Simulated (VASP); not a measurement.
# SrMg in VASP: further runs

The runs below take SrMg through single point, with r2SCAN.

Everything below comes from runs of VASP 6.6.1. Logs are shortened: lines on timing, memory, paths and dates and some standing lists are left out, and cuts for length are marked.

## 1. The cell of the first run

Symmetry: Pm-3m, No. 221, cubic system. Conventional cell: a = 3.958 Å, b = 3.958 Å, c = 3.958 Å, α = 90.00°, β = 90.00°, γ = 90.00°. Sr (site symmetry m-3m) has 8 Mg at 3.43 Å and 6 Sr at 3.96 Å within 4.5 Å. Within 4.5 Å of Mg (site symmetry m-3m) lie 8 Sr at 3.43 Å and 6 Mg at 3.96 Å.

## 2. Single point, r2SCAN (strain +0.015 along x and y, +0.015 along z)

The input, POSCAR:

```
SrMg
1.0
    3.9585000000      0.0000000000      0.0000000000
    0.0000000000      3.9585000000      0.0000000000
    0.0000000000      0.0000000000      3.9585000000
Sr Mg
1 1
Direct
    0.5000000000      0.5000000000      0.5000000000
    0.0000000000      0.0000000000      0.0000000000
```

The input, INCAR.step1:

```
PREC = Accurate ; ENCUT = 520
ISMEAR = 0 ; SIGMA = 0.15
LREAL = False ; LASPH = True
NELM = 100 ; NBANDS = 13
GGA = PE ; ALGO = Normal
EDIFF = 1E-4 ; LWAVE = True
LCHARG = False
```

The input, INCAR.step2:

```
PREC = Accurate ; ENCUT = 520
EDIFF = 1E-7 ; ISMEAR = 0
SIGMA = 0.15 ; LREAL = False
LASPH = True ; NELM = 100
ALGO = Normal ; ISIF = 2
LWAVE = False ; LCHARG = False
METAGGA = R2SCAN ; LMIXTAU = True
NBANDS = 13 ; ISTART = 1
```

The input, KPOINTS:

```
regular mesh
0
Gamma
  12 12 12
```

Potentials or basis: VASP PAW PBE potentials, release 64 (Sr_sv, Mg).

The run is started by

```console
cat potpaw_PBE.64/Sr_sv/POTCAR potpaw_PBE.64/Mg/POTCAR > POTCAR
cp INCAR.step1 INCAR
mpirun -np 1 vasp_std > vasp.out
cp INCAR.step2 INCAR
mpirun -np 1 vasp_std > vasp.out
```

OUTCAR:

```text
PREC = Accurate
   ENCUT = 520
   EDIFF = 1E-7
   ISMEAR = 0
   LREAL = False
   LASPH = True
   NELM = 100
   ISIF = 2
   METAGGA = R2SCAN
   ISTART = 1

 ion  position               nearest neighbor table
   1  0.500  0.500  0.500-   2 3.43   2 3.43   2 3.43   2 3.43   2 3.43   2 3.43   2 3.43   2 3.43

   2  0.000  0.000  0.000-   1 3.43   1 3.43   1 3.43   1 3.43   1 3.43   1 3.43   1 3.43   1 3.43

  LATTYP: Found a simple cubic cell.
 ALAT       =     3.9585000000

  Lattice vectors:

 A1 = (   3.9585000000,   0.0000000000,   0.0000000000)
 A2 = (   0.0000000000,   3.9585000000,   0.0000000000)
 A3 = (   0.0000000000,   0.0000000000,   3.9585000000)

Analysis of symmetry for initial positions (statically):
=====================================================================
 Subroutine PRICEL returns:
 Original cell was already a primitive cell.

 Routine SETGRP: Setting up the symmetry group for a
 simple cubic supercell.

 Subroutine GETGRP returns: Found 48 space group operations
 (whereof 48 operations were pure point group operations)
 out of a pool of 48 trial point group operations.

The static configuration has the point symmetry O_h .

Analysis of symmetry for dynamics (positions and initial velocities):
=====================================================================
 Subroutine PRICEL returns:
 Original cell was already a primitive cell.

 Routine SETGRP: Setting up the symmetry group for a
 simple cubic supercell.

 Subroutine GETGRP returns: Found 48 space group operations
 (whereof 48 operations were pure point group operations)
 out of a pool of 48 trial point group operations.

The dynamic configuration has the point symmetry O_h .

 Subroutine INISYM returns: Found 48 space group operations
 (whereof 48 operations are pure point group operations),
 and found     1 'primitive' translations

----------------------------------------------------------------------------------------

                                     Primitive cell

  volume of cell :      62.0286

  direct lattice vectors                    reciprocal lattice vectors
     3.958500000  0.000000000  0.000000000     0.252620942  0.000000000  0.000000000
     0.000000000  3.958500000  0.000000000     0.000000000  0.252620942  0.000000000
     0.000000000  0.000000000  3.958500000     0.000000000  0.000000000  0.252620942

  length of vectors
     3.958500000  3.958500000  3.958500000     0.252620942  0.252620942  0.252620942

  position of ions in fractional coordinates (direct lattice)
     0.500000000  0.500000000  0.500000000
     0.000000000  0.000000000  0.000000000
[... 83 lines left out ...]
   ISIF   =      2    stress and relaxation
   ISYM   =      2    0-nonsym 1-usesym 2-fastsym
   POTIM  = 0.5000    time-step for ionic-motion
   TEBEG  =    0.0;   TEEND  =   0.0 temperature during run
   PSTRESS=    0.0 pullay stress
   NELECT =      12.0000    total number of electrons
   NUPDOWN=      -1.0000    fix difference up-down
   EMIN   =  10.00;   EMAX   =-10.00  energy-range for DOS
   EFERMI =   0.00;   METHOD = LEGACY
   ISMEAR =     0;   SIGMA  =   0.15  broadening in eV -4-tet -1-fermi 0-gaus
   EFERMI_NEDOS =   21; number of points for ismear=-14 and -15
   IALGO  =     38    algorithm
   IMIX   =      4    mixing-type and parameters
     AMIX     =   0.40;   BMIX     =  1.00
     AMIX_MAG =   1.60;   BMIX_MAG =  1.00
  volume/ion in A,a.u.               =      31.01       209.29
  Fermi-wavevector in a.u.,A,eV,Ry     =   0.946828  1.789246 12.197405  0.896484
  Thomas-Fermi vector in A             =   2.074863
   LORBIT       =      0    0 simple, 1 ext, 2 COOP (PROOUT), +10 PAW based schemes
   METAGGA = R2SCAN    functional components
   LHFCALC =     F    Hartree Fock is set to
   AEXX    =    0.0000 exact exchange contribution
   IVDW    =     0    specifies the selected vdW correction
   LEPSILON=     F    determine dielectric tensor
   LRPA    =     F    only Hartree local field effects (RPA)
 non-spin polarized calculation
 Gauss-broadening in eV      SIGMA  =   0.15
  energy-cutoff  :      520.00
  volume of cell :       62.03
 maximum number of plane-waves:      1743
 NGX is ok and might be reduce to    30
   NGX = 15   NGY = 15   NGZ = 15

 number of electron      12.0000000 magnetization

 Free energy of the ion-electron system (eV)
  ---------------------------------------------------
  ext. energy  EPLUGINS =         0.00000000
  ---------------------------------------------------
  free energy    TOTEN  =       -19.19439816 eV

  energy without entropy =      -19.17616051  energy(sigma->0) =      -19.18527933

 E-fermi :   2.5671     XC(G=0):  -8.9745

 val. band max:        2.5600665094   @ k =   0.5000   0.5000   0.0833
 cond. band min:       2.6101499235   @ k =   0.4167   0.4167   0.0833
 fundamental gap:      0.0500834141
 Fermi energy:         2.5671037962

 k-point     1 :       0.0000    0.0000    0.0000
  band No.  band energies     occupation
      1     -34.4285      2.00000
      2     -15.7670      2.00000
      3     -15.7670      2.00000
      4     -15.7670      2.00000
      5      -2.8337      2.00000
      6       3.4784      0.00000
      7       3.4784      0.00000
      8       7.1104      0.00000
      9       7.1104      0.00000
     10       7.1104      0.00000
     11       8.0406      0.00000
     12       8.0406      0.00000
     13       8.0406      0.00000
[... 354 lines left out ...]
  band No.  band energies     occupation
      1     -34.4041      2.00000
      2     -15.9788      2.00000
      3     -15.9272      2.00000
      4     -15.7260      2.00000
      5      -0.1599      2.00000
      6       1.7260      2.00000
      7       2.9332      0.00056
      8       4.4790      0.00000
      9       5.8753      0.00000
     10       6.4821      0.00000
     11       8.9000      0.00000
     12       9.2172      0.00000
     13      10.4952      0.00000

 [... further k-points ...]
[... 5 lines left out ...]
  --------------------------------------------------------------------------------------
  -------------------------------------------------------------------------------------
  Total        1.8905568      1.8905568      1.8905568      0.0000000      0.0000000      0.0000000
  in kB       48.8324327     48.8324327     48.8324327      0.0000000      0.0000000      0.0000000
  external PRESSURE =      48.8324327 kB  Pullay stress =       0.0000000 kB

 VOLUME and BASIS-vectors are now :
 -----------------------------------------------------------------------------
  energy-cutoff  :      520.00
  volume of cell :       62.03
      direct lattice vectors                 reciprocal lattice vectors
     3.958500000  0.000000000  0.000000000     0.252620942  0.000000000  0.000000000
     0.000000000  3.958500000  0.000000000     0.000000000  0.252620942  0.000000000
     0.000000000  0.000000000  3.958500000     0.000000000  0.000000000  0.252620942

 POSITION                                       TOTAL-FORCE (eV/Angst)
 -----------------------------------------------------------------------------------
      1.97925      1.97925      1.97925         0.000000      0.000000      0.000000
      0.00000      0.00000      0.00000         0.000000      0.000000      0.000000
 -----------------------------------------------------------------------------------
    total drift:                                0.000000      0.000000      0.000000

  FREE ENERGIE OF THE ION-ELECTRON SYSTEM (eV)
  ---------------------------------------------------
  free  energy   TOTEN  =       -19.1943981572 eV

  energy  without entropy=      -19.1761605051  energy(sigma->0) =      -19.18527933
```

OSZICAR.step1:

```text
N       E                     dE             d eps       ncg     rms          rms(c)
DAV:   1     0.473704560178E+02    0.47370E+02   -0.55856E+03  2200   0.763E+02
DAV:   2    -0.340429211835E-01   -0.47404E+02   -0.45954E+02  2788   0.164E+02
DAV:   3    -0.304853622511E+01   -0.30145E+01   -0.29987E+01  3697   0.316E+01
DAV:   4    -0.314239120799E+01   -0.93855E-01   -0.93786E-01  2806   0.409E+00
DAV:   5    -0.314400832269E+01   -0.16171E-02   -0.16171E-02  3212   0.478E-01    0.173E+01
DAV:   6    -0.312902069344E+01    0.14988E-01   -0.17047E-02  2564   0.106E+00    0.971E+00
DAV:   7    -0.312274333365E+01    0.62774E-02   -0.26157E-02  2509   0.132E+00    0.395E-01
DAV:   8    -0.312249184394E+01    0.25149E-03   -0.20572E-03  3380   0.264E-01    0.969E-02
DAV:   9    -0.312251333940E+01   -0.21495E-04   -0.27333E-05  1908   0.406E-02
   1 F= -.31225133E+01 E0= -.31131696E+01  d E =-.186876E-01
```

Run time: 99 s. Hardware: 1 thread of Intel Xeon 6975P-C (Granite Rapids), shared host; peak memory 0.23 GiB.

Results:

```
Free energy            : -19.1944 eV
Pressure               : 4.9 GPa
Band gap on the k mesh : zero (bands 6 and 7 overlap by 1.71 eV)
```

Levels at points of the mesh, in eV from the Fermi level:
| k point | band 2 | band 3 | band 4 | band 5 | band 6 | band 7 | band 8 | band 9 | band 10 | band 11 |
| --- | --- | --- | --- | --- | --- | --- | --- | --- | --- | --- |
| (0.00, 0.00, 0.00) | -18.33 | -18.33 | -18.33 | -5.40 | 0.91 | 0.91 | 4.54 | 4.54 | 4.54 | 5.47 |
| (0.50, 0.00, 0.00) | -18.59 | -18.31 | -18.31 | -2.82 | -2.46 | 2.05 | 2.62 | 2.62 | 5.48 | 5.91 |
| (0.50, 0.50, 0.00) | -18.55 | -18.55 | -18.29 | -2.41 | 0.06 | 0.06 | 0.67 | 3.59 | 3.59 | 7.02 |
| (0.50, 0.50, 0.50) | -18.51 | -18.51 | -18.51 | -0.80 | -0.80 | -0.80 | 1.35 | 3.97 | 3.97 | 3.97 |

Caveat: the cell differs from its parent crystal (strain +0.015 along x and y, +0.015 along z); the cell stands under pressure; the PAW data sets were made with another functional, which shifts forces and pressure a little.

## 3. Single point, r2SCAN (strain +0.030 along x and y, +0.030 along z)

The input, POSCAR:

```
SrMg
1.0
    4.0170000000      0.0000000000      0.0000000000
    0.0000000000      4.0170000000      0.0000000000
    0.0000000000      0.0000000000      4.0170000000
Sr Mg
1 1
Direct
    0.5000000000      0.5000000000      0.5000000000
    0.0000000000      0.0000000000      0.0000000000
```

The input, INCAR.step1:

```
SYSTEM = SrMg
PREC = Accurate
ENCUT = 520
ISMEAR = 0
SIGMA = 0.15
LREAL = .FALSE.
LASPH = .TRUE.
NELM = 60
NBANDS = 13
GGA = PE
ALGO = Normal
EDIFF = 1E-4
LWAVE = .TRUE.
LCHARG = .FALSE.
```

The input, INCAR.step2:

```
SYSTEM = SrMg
PREC = Accurate
ENCUT = 520
EDIFF = 1E-7
ISMEAR = 0
SIGMA = 0.15
LREAL = .FALSE.
LASPH = .TRUE.
NELM = 60
ALGO = Normal
ISIF = 2
LWAVE = .FALSE.
LCHARG = .FALSE.
METAGGA = R2SCAN
LMIXTAU = .TRUE.
NBANDS = 13
ISTART = 1
```

The input, KPOINTS:

```
regular mesh
0
G
  12 12 12
  0 0 0
```

Potentials or basis: VASP PAW PBE potentials, release 64 (Sr_sv, Mg).

The run is started by

```console
cat potpaw_PBE.64/Sr_sv/POTCAR potpaw_PBE.64/Mg/POTCAR > POTCAR
cp INCAR.step1 INCAR
mpirun -np 1 vasp_std > vasp.out
cp INCAR.step2 INCAR
mpirun -np 1 vasp_std > vasp.out
```

Run time: 98 s. Hardware: 1 thread of Intel Xeon 6975P-C (Granite Rapids), shared host; peak memory 0.23 GiB.

Results (log left out):

- Free energy: -19.2663 eV
- Pressure: 3.4 GPa
- Band gap on the k mesh: zero (bands 6 and 7 overlap by 1.68 eV)

Levels at points of the mesh, in eV from the Fermi level:
```csv
k point,band 4,band 5,band 6,band 7,band 8,band 9
"(0.00, 0.00, 0.00)",-18.42,-5.30,0.96,0.96,4.36,4.36
"(0.50, 0.00, 0.00)",-18.40,-2.83,-2.41,2.05,2.58,2.58
"(0.50, 0.50, 0.00)",-18.38,-2.34,0.00,0.00,0.65,3.54
"(0.50, 0.50, 0.50)",-18.58,-0.72,-0.72,-0.72,1.20,3.78
```

Caveat: the cell differs from its parent crystal (strain +0.030 along x and y, +0.030 along z); the cell stands under pressure; the PAW data sets were made with another functional, which shifts forces and pressure a little.

## 4. Single point, r2SCAN (strain -0.030 along x and y, -0.015 along z)

The input, POSCAR:

```
SrMg
1.0
    3.7830000000      0.0000000000      0.0000000000
    0.0000000000      3.7830000000      0.0000000000
    0.0000000000      0.0000000000      3.8415000000
Sr Mg
1 1
Direct
    0.5000000000      0.5000000000      0.5000000000
    0.0000000000      0.0000000000      0.0000000000
```

The input, INCAR.step1:

```
SYSTEM = SrMg
ALGO     = Normal         ! electronic algorithm
EDIFF    = 1E-4           ! SCF threshold, eV
ENCUT    = 520            ! plane-wave cutoff, eV
GGA      = PE             ! functional
ISMEAR   = 0              ! smearing method
LASPH    = .True.         ! aspherical terms in the spheres
LCHARG   = .False.        ! write CHGCAR
LREAL    = .False.        ! projectors in reciprocal space
LWAVE    = .True.         ! write WAVECAR
NBANDS   = 13             ! bands
NELM     = 100            ! most SCF steps
PREC     = Accurate       ! precision mode
SIGMA    = 0.15           ! smearing width, eV
```

The input, INCAR.step2:

```
SYSTEM = SrMg
ALGO     = Normal         ! electronic algorithm
EDIFF    = 1E-6           ! SCF threshold, eV
ENCUT    = 520            ! plane-wave cutoff, eV
ISIF     = 2              ! what is computed and relaxed
ISMEAR   = 0              ! smearing method
ISTART   = 1            
LASPH    = .True.         ! aspherical terms in the spheres
LCHARG   = .False.        ! write CHGCAR
LMIXTAU  = .True.       
LREAL    = .False.        ! projectors in reciprocal space
LWAVE    = .False.        ! write WAVECAR
METAGGA  = R2SCAN         ! meta-GGA
NBANDS   = 13             ! bands
NELM     = 100            ! most SCF steps
PREC     = Accurate       ! precision mode
SIGMA    = 0.15           ! smearing width, eV
```

The input, KPOINTS:

```
k-points
0
Gamma
  12 12 12
  0 0 0
```

The run is started by

```console
cat potpaw_PBE.64/Sr_sv/POTCAR potpaw_PBE.64/Mg/POTCAR > POTCAR
cp INCAR.step1 INCAR
mpirun -np 1 vasp_std > vasp.out
cp INCAR.step2 INCAR
mpirun -np 1 vasp_std > vasp.out
```

Run time: 2.5 min. Hardware: 1 thread of Intel Xeon 6975P-C (Granite Rapids), shared host; peak memory 0.29 GiB.

Results (log left out):

```
Free energy            : -18.8707 eV
Pressure               : 10.2 GPa
Band gap on the k mesh : zero (bands 6 and 7 overlap by 1.74 eV)
```

Stress tensor (GPa, compression positive):
```
10.27  0.00  0.00
 0.00 10.27  0.00
 0.00  0.00 10.14
```

Levels at points of the mesh, in eV from the Fermi level:
| k point | band 2 | band 3 | band 4 | band 5 | band 6 | band 7 | band 8 | band 9 | band 10 | band 11 |
| --- | --- | --- | --- | --- | --- | --- | --- | --- | --- | --- |
| (0.00, 0.00, 0.00) | -18.12 | -18.10 | -18.10 | -5.67 | 0.71 | 0.78 | 4.89 | 5.19 | 5.19 | 5.80 |
| (0.50, 0.00, 0.00) | -18.51 | -18.08 | -18.06 | -2.71 | -2.56 | 2.02 | 2.57 | 2.80 | 5.61 | 6.33 |
| (0.50, 0.50, 0.00) | -18.43 | -18.43 | -18.04 | -2.57 | 0.29 | 0.29 | 0.74 | 3.59 | 3.59 | 7.52 |
| (0.00, 0.00, 0.50) | -18.48 | -18.07 | -18.07 | -2.81 | -2.60 | 1.98 | 2.79 | 2.79 | 5.66 | 6.39 |
| (0.50, 0.00, 0.50) | -18.44 | -18.41 | -18.03 | -2.63 | 0.20 | 0.27 | 0.70 | 3.73 | 3.80 | 7.59 |
| (0.50, 0.50, 0.50) | -18.38 | -18.38 | -18.35 | -1.04 | -1.01 | -1.01 | 1.79 | 4.48 | 4.58 | 4.58 |

Caveat: the cell differs from its parent crystal (strain -0.030 along x and y, -0.015 along z); the cell stands under pressure; the PAW data sets were made with another functional, which shifts forces and pressure a little.

[end of part 1 of 2]

The gap in the log of VASP goes by the Fermi energy; the results here count the filled bands.